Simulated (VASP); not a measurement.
# Ta27SiN27 (a cell with a defect) in VASP: a series of runs

The runs below take Ta27SiN27 (a cell with a defect) through single point, with PBEsol.

All numbers are computed with VASP 6.6.1; they aren't measurements. Logs are shortened: lines on timing, memory, paths and dates and some standing lists are left out, and cuts for length are marked.

**1. The cell of the first run**

The cell holds a defect, 55 atoms: a = 8.969 Å, b = 8.969 Å, c = 8.688 Å, α = 90.00°, β = 90.00°, γ = 120.00°.

**2. Single point, PBEsol**

INCAR reads:

```
PREC = Accurate ; ENCUT = 520
EDIFF = 1E-6 ; ISMEAR = 1
SIGMA = 0.1 ; LREAL = Auto
LASPH = True ; NELM = 100
ALGO = Normal ; ISIF = 2
LWAVE = False ; LCHARG = False
GGA = PS ; NBANDS = 251
LUSENCCL = False
```

KPOINTS reads:

```
regular mesh
0
Gamma
  2 2 2
```

POSCAR reads:

```
Ta27SiN27
1.0
    7.7675072945      4.4845723700      0.0000000000
   -7.7675072422      4.4845724561      0.0000000000
    0.0000000000      0.0000000000      8.6876379800
Ta N Si
27 27 1
Direct
   -0.0272189544     -0.0242342704     -0.0401302352
    0.3344794774      0.6679613896     -0.0010587844
    0.6745380307      0.3376949429     -0.0019633886
    0.0053981438      0.6711478492      0.1665381987
    0.3769553974      0.3676143647      0.1665265350
    0.6655361737      0.0001536907      0.1665342839
   -0.0000227362      0.3378313311      0.1665227698
    0.3433774546      0.0061797370      0.1665364887
    0.6732828721      0.6738705804      0.1665393563
   -0.0272922784     -0.0242971926      0.3731654782
    0.3344874880      0.6679639585      0.3341380779
    0.6745375199      0.3376828085      0.3350434252
    0.0037161485      0.6667795162      0.5003599346
    0.3338983799      0.3306321901      0.5013007626
    0.6619068900     -0.0007728431      0.5013878980
    0.0018392752      0.3311425086      0.4992753193
    0.3343865856      0.0012893202      0.4998816538
    0.6636978759      0.6626896878      0.5034901010
   -0.0042928811     -0.0064807150      0.6665096130
    0.3320819567      0.6654070990      0.6665383721
    0.6704330968      0.3338877035      0.6665388563
    0.0037157403      0.6668052058      0.8327012443
    0.3338972450      0.3306430925      0.8317571343
    0.6619307719     -0.0007729170      0.8316966848
    0.0018398603      0.3311704576      0.8337858734
    0.3344047593      0.0012914517      0.8331869169
    0.6637028803      0.6626867524      0.8295890637
    0.1341344796      0.8702245392     -0.0011840824
    0.4691948360      0.5401052900     -0.0101449127
    0.7998604313      0.2012910212     -0.0004940767
    0.0722394965      0.5345396071     -0.0003494284
    0.4155566593      0.2086125437     -0.0030479620
    0.7206288917      0.8617450030     -0.0043164948
    0.1330565072      0.2546503022      0.0030998430
    0.4640405880      0.9301441954     -0.0005383529
    0.8022936862      0.6006822033     -0.0013280190
    0.1341093964      0.8701824041      0.3342564132
    0.4691854189      0.5400893485      0.3432138228
    0.7998550212      0.2012773672      0.3335484753
    0.0722380266      0.5345138876      0.3334198140
    0.4155599305      0.2086213020      0.3360968033
    0.7205715351      0.8617139851      0.3374058370
    0.1330651112      0.2546242338      0.3299454917
    0.4640263718      0.9301531078      0.3336143977
    0.8022783756      0.6006704904      0.3343965047
    0.1342196090      0.8677838386      0.6665329005
    0.4617059436      0.5321442752      0.6665368342
    0.7998278692      0.2014005689      0.6665344339
    0.0707038501      0.5323786767      0.6665330986
    0.4073986473      0.2029980964      0.6665279971
    0.7290191301      0.8639890501      0.6665453884
    0.1311532919      0.2589433770      0.6665283413
    0.4623817148      0.9287113241      0.6665415114
    0.7997445023      0.5956537669      0.6665367811
    0.1248545169      0.1130952112      0.1665540052
```

Potentials or basis: VASP PAW PBE potentials, release 64 (Ta_pv, N, Si).

Launch:

```
cat potpaw_PBE.64/Ta_pv/POTCAR potpaw_PBE.64/N/POTCAR potpaw_PBE.64/Si/POTCAR > POTCAR
mpirun -np 1 vasp_std > vasp.out
```

OUTCAR:

```text
PREC = Accurate
   ENCUT = 520
   EDIFF = 1E-6
   ISMEAR = 1
   LREAL = Auto
   LASPH = True
   NELM = 100
   ISIF = 2
   GGA = PS

 ion  position               nearest neighbor table
   1  0.973  0.976  0.960-  33 1.99  28 2.12  34 2.21  55 2.22  19 2.56  27 3.01  24 3.11  22 3.12
                             9 3.24  25 3.26  26 3.32   6 3.39  23 3.40   4 3.40  10 3.59
   2  0.334  0.668  0.999-  35 2.04  31 2.04  29 2.04  20 2.89  11 2.91   5 3.25  24 3.29  22 3.29
                             4 3.30   6 3.31   7 3.32  26 3.32  27 3.32  25 3.33   8 3.33   9 3.35
   3  0.675  0.338  0.998-  32 2.01  30 2.03  36 2.04  21 2.88  12 2.93   5 3.17   7 3.26  22 3.28
                            25 3.29  27 3.31  24 3.31   8 3.31   4 3.32   6 3.33  23 3.35  26 3.36
   4  0.005  0.671  0.167-  37 2.14  28 2.14  36 2.17  45 2.17  31 2.17  40 2.17  13 2.90  22 2.90
                             7 2.97   9 2.99   8 3.02   2 3.30  11 3.30   3 3.32  12 3.32  10 3.40
   5  0.377  0.368  0.167-  29 2.04  38 2.04  41 2.19  32 2.19  55 2.27  43 2.37  34 2.37   9 2.70
                            23 2.93  14 2.93   8 3.10   3 3.17  12 3.17   2 3.25  11 3.25   7 3.26
   6  0.666  0.000  0.167-  33 2.15  42 2.15  35 2.15  44 2.15  39 2.15  30 2.15  24 2.91  15 2.91
                             8 2.92   9 2.96   7 3.01  11 3.31   2 3.31  12 3.33   3 3.33  10 3.39
   7  1.000  0.338  0.167-  40 2.12  31 2.12  30 2.15  39 2.15  34 2.21  43 2.21  55 2.75  25 2.89
                            16 2.89   4 2.97   6 3.01   5 3.26   3 3.26  12 3.26   2 3.32  11 3.32
   8  0.343  0.006  0.167-  44 2.12  35 2.12  41 2.17  32 2.17  28 2.20  37 2.20  55 2.58  17 2.90
                            26 2.90   6 2.92   4 3.02   5 3.10  12 3.31   3 3.31   2 3.33  11 3.33
   9  0.673  0.674  0.167-  42 2.12  33 2.12  45 2.16  36 2.16  29 2.22  38 2.22   5 2.70  27 2.93
                            18 2.93   6 2.96   4 2.99  10 3.24   1 3.24  11 3.35   2 3.35   3 3.36
  10  0.973  0.976  0.373-  42 1.99  37 2.12  43 2.21  55 2.22  19 2.56  18 3.01  15 3.11  13 3.12
                             9 3.24  16 3.26  17 3.32   6 3.39  14 3.40   4 3.40   1 3.59
  11  0.334  0.668  0.334-  44 2.04  40 2.04  38 2.04  20 2.89   2 2.91   5 3.25  15 3.29  13 3.29
                             4 3.30   6 3.31   7 3.32  17 3.32  18 3.32  16 3.33   8 3.33   9 3.35
  12  0.675  0.338  0.335-  41 2.01  39 2.03  45 2.04  21 2.88   3 2.93   5 3.17   7 3.26  13 3.28
                            16 3.29  18 3.31  15 3.31   8 3.31   4 3.32   6 3.33  14 3.35  17 3.36
  13  0.004  0.667  0.500-  46 2.14  40 2.15  49 2.15  45 2.15  37 2.16  54 2.16  22 2.89   4 2.90
                            17 2.98  16 3.00  18 3.03  10 3.12  12 3.28  20 3.29  11 3.29  19 3.30
  14  0.334  0.331  0.501-  50 2.14  47 2.14  41 2.14  38 2.15  52 2.15  43 2.17  23 2.87   5 2.93
                            17 2.96  18 2.97  16 2.98  21 3.33  20 3.34  12 3.35  19 3.35  11 3.35
  15  0.662  0.999  0.501-  42 2.12  53 2.13  44 2.14  51 2.15  48 2.15  39 2.17  24 2.87   6 2.91
                            17 2.95  16 3.01  18 3.03  10 3.11  11 3.29  21 3.29  20 3.30  12 3.31
  16  0.002  0.331  0.499-  39 2.15  52 2.15  49 2.15  48 2.15  40 2.16  43 2.20   7 2.89  25 2.91
                            14 2.98  13 3.00  15 3.01  10 3.26  12 3.29  20 3.32  21 3.32  11 3.33
  17  0.334  0.001  0.500-  37 2.14  53 2.14  44 2.14  46 2.15  50 2.15  41 2.16  26 2.90   8 2.90
                            15 2.95  14 2.96  13 2.98  11 3.32  10 3.32  21 3.33  20 3.33  19 3.33
  18  0.664  0.663  0.503-  38 2.07  47 2.13  51 2.13  54 2.14  42 2.15  45 2.17  27 2.83   9 2.93
                            14 2.97  10 3.01  15 3.03  13 3.03  19 3.29  21 3.30  20 3.31  12 3.31
  19  0.996  0.994  0.667-  46 2.05  52 2.06  51 2.07  10 2.56   1 2.56  18 3.29  27 3.29  22 3.30
[... 8 lines left out ...]
                            26 2.96  27 2.97  25 2.98  21 3.33  20 3.34   3 3.35  19 3.35   2 3.35
  24  0.662  0.999  0.832-  33 2.12  53 2.13  35 2.14  51 2.15  48 2.15  30 2.17  15 2.87   6 2.91
                            26 2.95  25 3.01  27 3.03   1 3.11   2 3.29  21 3.29  20 3.30   3 3.31
  25  0.002  0.331  0.834-  30 2.15  52 2.15  49 2.15  48 2.15  31 2.16  34 2.20   7 2.89  16 2.91
                            23 2.98  22 3.00  24 3.01   1 3.26   3 3.29  20 3.32  21 3.32   2 3.33
  26  0.334  0.001  0.833-  28 2.14  53 2.14  35 2.14  46 2.15  50 2.15  32 2.16  17 2.90   8 2.90
                            24 2.95  23 2.96  22 2.98   2 3.32   1 3.32  21 3.33  20 3.33  19 3.33
  27  0.664  0.663  0.830-  29 2.07  47 2.13  51 2.13  54 2.14  33 2.15  36 2.17  18 2.83   9 2.93
                            23 2.97   1 3.01  24 3.03  22 3.03  19 3.29  21 3.30  20 3.31   3 3.31
  28  0.134  0.870  0.999-   1 2.12  26 2.14   4 2.14  22 2.16   8 2.20
  29  0.469  0.540  0.990-   5 2.04   2 2.04  27 2.07  23 2.15   9 2.22
  30  0.800  0.201  1.000-   3 2.03  25 2.15   7 2.15   6 2.15  24 2.17
  31  0.072  0.535  1.000-   2 2.04   7 2.12  22 2.15  25 2.16   4 2.17
  32  0.416  0.209  0.997-   3 2.01  23 2.14  26 2.16   8 2.17   5 2.19
  33  0.721  0.862  0.996-   1 1.99  24 2.12   9 2.12   6 2.15  27 2.15
  34  0.133  0.255  0.003-  55 1.88  23 2.17  25 2.20   1 2.21   7 2.21   5 2.37
  35  0.464  0.930  0.999-   2 2.04   8 2.12  24 2.14  26 2.14   6 2.15
  36  0.802  0.601  0.999-   3 2.04  22 2.15   9 2.16   4 2.17  27 2.17
  37  0.134  0.870  0.334-  10 2.12  17 2.14   4 2.14  13 2.16   8 2.20
  38  0.469  0.540  0.343-   5 2.04  11 2.04  18 2.07  14 2.15   9 2.22
  39  0.800  0.201  0.334-  12 2.03  16 2.15   7 2.15   6 2.15  15 2.17
  40  0.072  0.535  0.333-  11 2.04   7 2.12  13 2.15  16 2.16   4 2.17
  41  0.416  0.209  0.336-  12 2.01  14 2.14  17 2.16   8 2.17   5 2.19
  42  0.721  0.862  0.337-  10 1.99  15 2.12   9 2.12   6 2.15  18 2.15
  43  0.133  0.255  0.330-  55 1.88  14 2.17  16 2.20  10 2.21   7 2.21   5 2.37
  44  0.464  0.930  0.334-  11 2.04   8 2.12  15 2.14  17 2.14   6 2.15
  45  0.802  0.601  0.334-  12 2.04  13 2.15   9 2.16   4 2.17  18 2.17
  46  0.134  0.868  0.667-  19 2.05  22 2.14  13 2.14  17 2.15  26 2.15
  47  0.462  0.532  0.667-  20 2.04  18 2.13  27 2.13  23 2.14  14 2.14
  48  0.800  0.201  0.667-  21 2.03  15 2.15  24 2.15  25 2.15  16 2.15
  49  0.071  0.532  0.667-  20 2.03  13 2.15  22 2.15  25 2.15  16 2.15
  50  0.407  0.203  0.667-  21 2.04  14 2.14  23 2.14  17 2.15  26 2.15
[... 225 lines left out ...]
   ISPIN  =      1    spin polarized calculation?
   LNONCOLLINEAR =      F non collinear calculations
   LSORBIT =      F    spin-orbit coupling
   LASPH  =      T    aspherical Exc in radial PAW
   ENCUT  =  520.0 eV  38.22 Ry    6.18 a.u.  16.68 16.68 16.15*2*pi/ulx,y,z
   NELM   =    100;   NELMIN=  2; NELMDL= -5     # of ELM steps
   EDIFF  = 0.1E-05   stopping-criterion for ELM
   LREAL  =      T    real-space projection
   EDIFFG = 0.1E-04   stopping-criterion for IOM
   NSW    =      0    number of steps for IOM
   IBRION =     -1    ionic relax: 0-MD 1-quasi-New 2-CG
   NFREE  =      0    steps in history (QN), initial steepest desc. (CG)
   ISIF   =      2    stress and relaxation
   ISYM   =      2    0-nonsym 1-usesym 2-fastsym
   POTIM  = 0.5000    time-step for ionic-motion
   TEBEG  =    0.0;   TEEND  =   0.0 temperature during run
   PSTRESS=    0.0 pullay stress
   NELECT =     436.0000    total number of electrons
   NUPDOWN=      -1.0000    fix difference up-down
   EMIN   =  10.00;   EMAX   =-10.00  energy-range for DOS
   EFERMI =   0.00;   METHOD = LEGACY
   ISMEAR =     1;   SIGMA  =   0.10  broadening in eV -4-tet -1-fermi 0-gaus
   EFERMI_NEDOS =   21; number of points for ismear=-14 and -15
   IALGO  =     38    algorithm
   IMIX   =      4    mixing-type and parameters
     AMIX     =   0.40;   BMIX     =  1.00
     AMIX_MAG =   1.60;   BMIX_MAG =  1.00
  volume/ion in A,a.u.               =      11.00        74.26
  Fermi-wavevector in a.u.,A,eV,Ry     =   1.467548  2.773263 29.302811  2.153696
  Thomas-Fermi vector in A             =   2.583152
   LORBIT       =      0    0 simple, 1 ext, 2 COOP (PROOUT), +10 PAW based schemes
   GGA     = PS    functional components
   LHFCALC =     F    Hartree Fock is set to
   AEXX    =    0.0000 exact exchange contribution
   IVDW    =     0    specifies the selected vdW correction
   LEPSILON=     F    determine dielectric tensor
   LRPA    =     F    only Hartree local field effects (RPA)
 non-spin polarized calculation
 Methfessel and Paxton  Order N= 1 SIGMA  =   0.10
  energy-cutoff  :      520.00
  volume of cell :      605.25
 maximum number of plane-waves:     16316
 NGX is ok and might be reduce to    70
   NGX = 33   NGY = 33   NGZ = 33

 number of electron     435.9999997 magnetization

 Free energy of the ion-electron system (eV)
  ---------------------------------------------------
  ext. energy  EPLUGINS =         0.00000000
  ---------------------------------------------------
  free energy    TOTEN  =      -639.47839899 eV

  energy without entropy =     -639.47670302  energy(sigma->0) =     -639.47783367

 E-fermi :   8.5790     XC(G=0): -13.3050

 val. band max:        8.5516600480   @ k =   0.5000   0.0000   0.0000
 cond. band min:       8.5968868117   @ k =   0.0000   0.0000   0.0000
 fundamental gap:      0.0452267638
 Fermi energy:         8.5789677334

 k-point     1 :       0.0000    0.0000    0.0000
  band No.  band energies     occupation
      1     -27.7531      2.00000
      2     -27.7274      2.00000
      3     -27.7123      2.00000
      4     -27.7082      2.00000
      5     -27.6720      2.00000
      6     -27.6703      2.00000
[... 1853 lines left out ...]
    229       9.6332     -0.00000
    230       9.7571     -0.00000
 [bands above 230 left out]

------------------------ aborting loop because EDIFF is reached ----------------------------------------

  FORCE on cell =-STRESS in cart. coord.  units (eV):
  Direction    XX          YY          ZZ          XY          YZ          ZX
  --------------------------------------------------------------------------------------
  -------------------------------------------------------------------------------------
  Total       19.4626410     42.7762270     39.8261609      6.5064463     -0.0087596     -0.0020454
  in kB       51.5202466    113.2344664    105.4252419     17.2234445     -0.0231879     -0.0054144
  external PRESSURE =      90.0599850 kB  Pullay stress =       0.0000000 kB

 VOLUME and BASIS-vectors are now :
 -----------------------------------------------------------------------------
  energy-cutoff  :      520.00
  volume of cell :      605.25
      direct lattice vectors                 reciprocal lattice vectors
     7.767507294  4.484572370  0.000000000     0.064370716  0.111493349 -0.000000000
    -7.767507242  4.484572456  0.000000000    -0.064370715  0.111493350  0.000000000
     0.000000000  0.000000000  8.687637980     0.000000000 -0.000000000  0.115106085

 POSITION                                       TOTAL-FORCE (eV/Angst)
 -----------------------------------------------------------------------------------
     -0.02318      8.73840      8.33900         0.017054      0.019094     -0.022443
     -2.59032      4.49552      8.67844         0.003077     -0.010039     -0.009702
      2.61643      4.53943      8.67058         0.002605      0.008969     -0.009598
     -5.17122      3.03402      1.44682        -0.001355      0.004089     -0.000046
      0.07256      3.33908      1.44672         0.026873     -0.012821      0.001469
      5.16836      2.98533      1.44679         0.008701     -0.002363      0.001707
[... 47 lines left out ...]
      1.58528      6.25776      5.79063        -0.004404      0.006414     -0.000576
      0.09134      1.06710      1.44696         0.004828      0.001743     -0.001463
 -----------------------------------------------------------------------------------
    total drift:                                0.002752      0.001507      0.008894

  FREE ENERGIE OF THE ION-ELECTRON SYSTEM (eV)
  ---------------------------------------------------
  free  energy   TOTEN  =      -639.4783989914 eV

  energy  without entropy=     -639.4767030229  energy(sigma->0) =     -639.47783367
```

It took 6.3 min on 1 × NVIDIA H100 80GB with 1 thread of AMD EPYC 7R13 (Zen 3), shared host; peak memory 2.1 GiB.

What came out:

```yaml
Free_energy: -639.4784 eV
Pressure: 9.0 GPa
Largest_force: 0.040 eV/Å
Band_gap_on_the_k_mesh: zero (bands 218 and 219 overlap by 0.08 eV)
```

Forces in eV/Å, atoms in the order of the input:
```
Ta   0.017  0.019 -0.022
Ta   0.003 -0.010 -0.010
Ta   0.003  0.009 -0.010
Ta  -0.001  0.004  0.000
Ta   0.027 -0.013  0.001
Ta   0.009 -0.002  0.002
Ta   0.006  0.013  0.002
Ta   0.004  0.007  0.000
Ta  -0.005 -0.009  0.000
Ta   0.021  0.024  0.025
Ta   0.002 -0.013  0.007
Ta   0.002  0.010  0.005
Ta   0.000  0.000 -0.004
Ta  -0.008 -0.012  0.002
Ta  -0.008  0.001 -0.005
Ta  -0.002  0.004 -0.007
Ta  -0.004  0.000  0.000
Ta   0.007  0.000  0.000
Ta  -0.005 -0.001  0.004
Ta  -0.007  0.007  0.000
Ta   0.003 -0.005  0.000
Ta   0.006  0.000  0.007
Ta  -0.006 -0.011  0.001
Ta  -0.012  0.000  0.002
Ta   0.001  0.005  0.005
Ta  -0.006  0.002  0.000
Ta   0.004  0.004  0.000
N   -0.012  0.008  0.012
N   -0.019  0.020 -0.018
N    0.004 -0.003  0.001
N   -0.003  0.004 -0.005
N   -0.006 -0.017  0.003
N   -0.011 -0.030  0.008
N    0.016 -0.007  0.003
N    0.004  0.001 -0.001
N   -0.002  0.002  0.004
N   -0.013  0.011 -0.013
N   -0.020  0.021  0.018
N    0.004 -0.002  0.001
N   -0.004  0.005  0.004
N   -0.005 -0.019 -0.001
N   -0.013 -0.029 -0.012
N    0.012 -0.009 -0.002
N    0.006  0.000  0.001
N   -0.001  0.003 -0.003
N    0.006  0.004 -0.001
N    0.006 -0.003  0.000
N    0.008  0.004  0.000
N   -0.002 -0.016  0.000
N   -0.003 -0.001  0.001
N   -0.002  0.006 -0.002
N    0.005  0.006  0.000
N   -0.007 -0.002 -0.001
N   -0.004  0.006 -0.001
Si   0.005  0.002 -0.001
```

Levels at points of the mesh, in eV from the Fermi level:
```csv
k point,band 216,band 217,band 218,band 219,band 220,band 221
"(0.00, 0.00, 0.00)",-0.64,-0.28,0.02,0.23,0.54,0.61
"(0.50, 0.00, 0.00)",-0.54,-0.49,-0.03,0.19,0.46,0.50
"(0.00, 0.50, 0.00)",-0.49,-0.45,-0.35,0.35,0.45,0.58
"(0.50, 0.50, 0.00)",-0.48,-0.37,-0.26,0.38,0.57,0.67
"(0.00, 0.00, 0.50)",-1.33,-0.87,-0.26,0.10,0.67,0.80
"(0.50, 0.00, 0.50)",-0.51,-0.49,-0.38,0.07,0.14,0.38
"(0.00, 0.50, 0.50)",-0.64,-0.50,-0.31,-0.06,0.16,0.31
"(0.50, 0.50, 0.50)",-0.58,-0.41,-0.26,0.06,0.21,0.22
```

Caveat: the k points lie up to 0.40 Å⁻¹ apart; the PAW data sets were made with another functional, which shifts forces and pressure a little; spin-orbit coupling is left out, which moves the levels of the heavy elements.

[end of part 1 of 3]

The gap in the log of VASP goes by the Fermi energy; the results here count the filled bands.